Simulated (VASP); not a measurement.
## Li: single point with r2SCAN

The system is Li.

```xyz
1
Lattice="0.0000 2.1882 2.1882 2.1882 0.0000 2.1882 2.1882 2.1882 0.0000" Properties=species:S:1:pos:R:3 pbc="T T T"
Li    0.0000    0.0000    0.0000
```

This isn't the form of Li at room conditions, which is bcc.

| Item | Value |
| --- | --- |
| Program | VASP 6.6.1 |
| Task | single point |
| Functional | r2SCAN |
| Potentials or basis | VASP PAW PBE potentials, release 64 (Li_sv) |
| Cutoff | 520 eV |
| k mesh | 16 × 16 × 16 |
| Occupations | gaussian, width 0.1 eV |
| Spin | no spin polarisation |
| Dipole correction | no |
| Further INCAR settings | ALGO = Normal; EDIFF = 1e-07; NBANDS = 8 |

The band gap on the k mesh is none (metal or under the smearing width).

Levels at points of the mesh, in eV from the Fermi level:
| k point | band 1 | band 2 | band 3 | band 4 | band 5 |
| --- | --- | --- | --- | --- | --- |
| (0.00, 0.00, 0.00) | -48.17 | -3.78 | 15.68 | 15.68 | 15.68 |
| (0.50, 0.00, 0.00) | -48.16 | 0.02 | 3.10 | 13.76 | 13.77 |
| (0.50, 0.50, 0.00) | -48.15 | 1.67 | 4.94 | 9.12 | 9.12 |

It took 100 s on 1 thread of AMD EPYC 9R45 96-Core Processor (Zen 5) (shared host), peak memory 0.11 GiB.
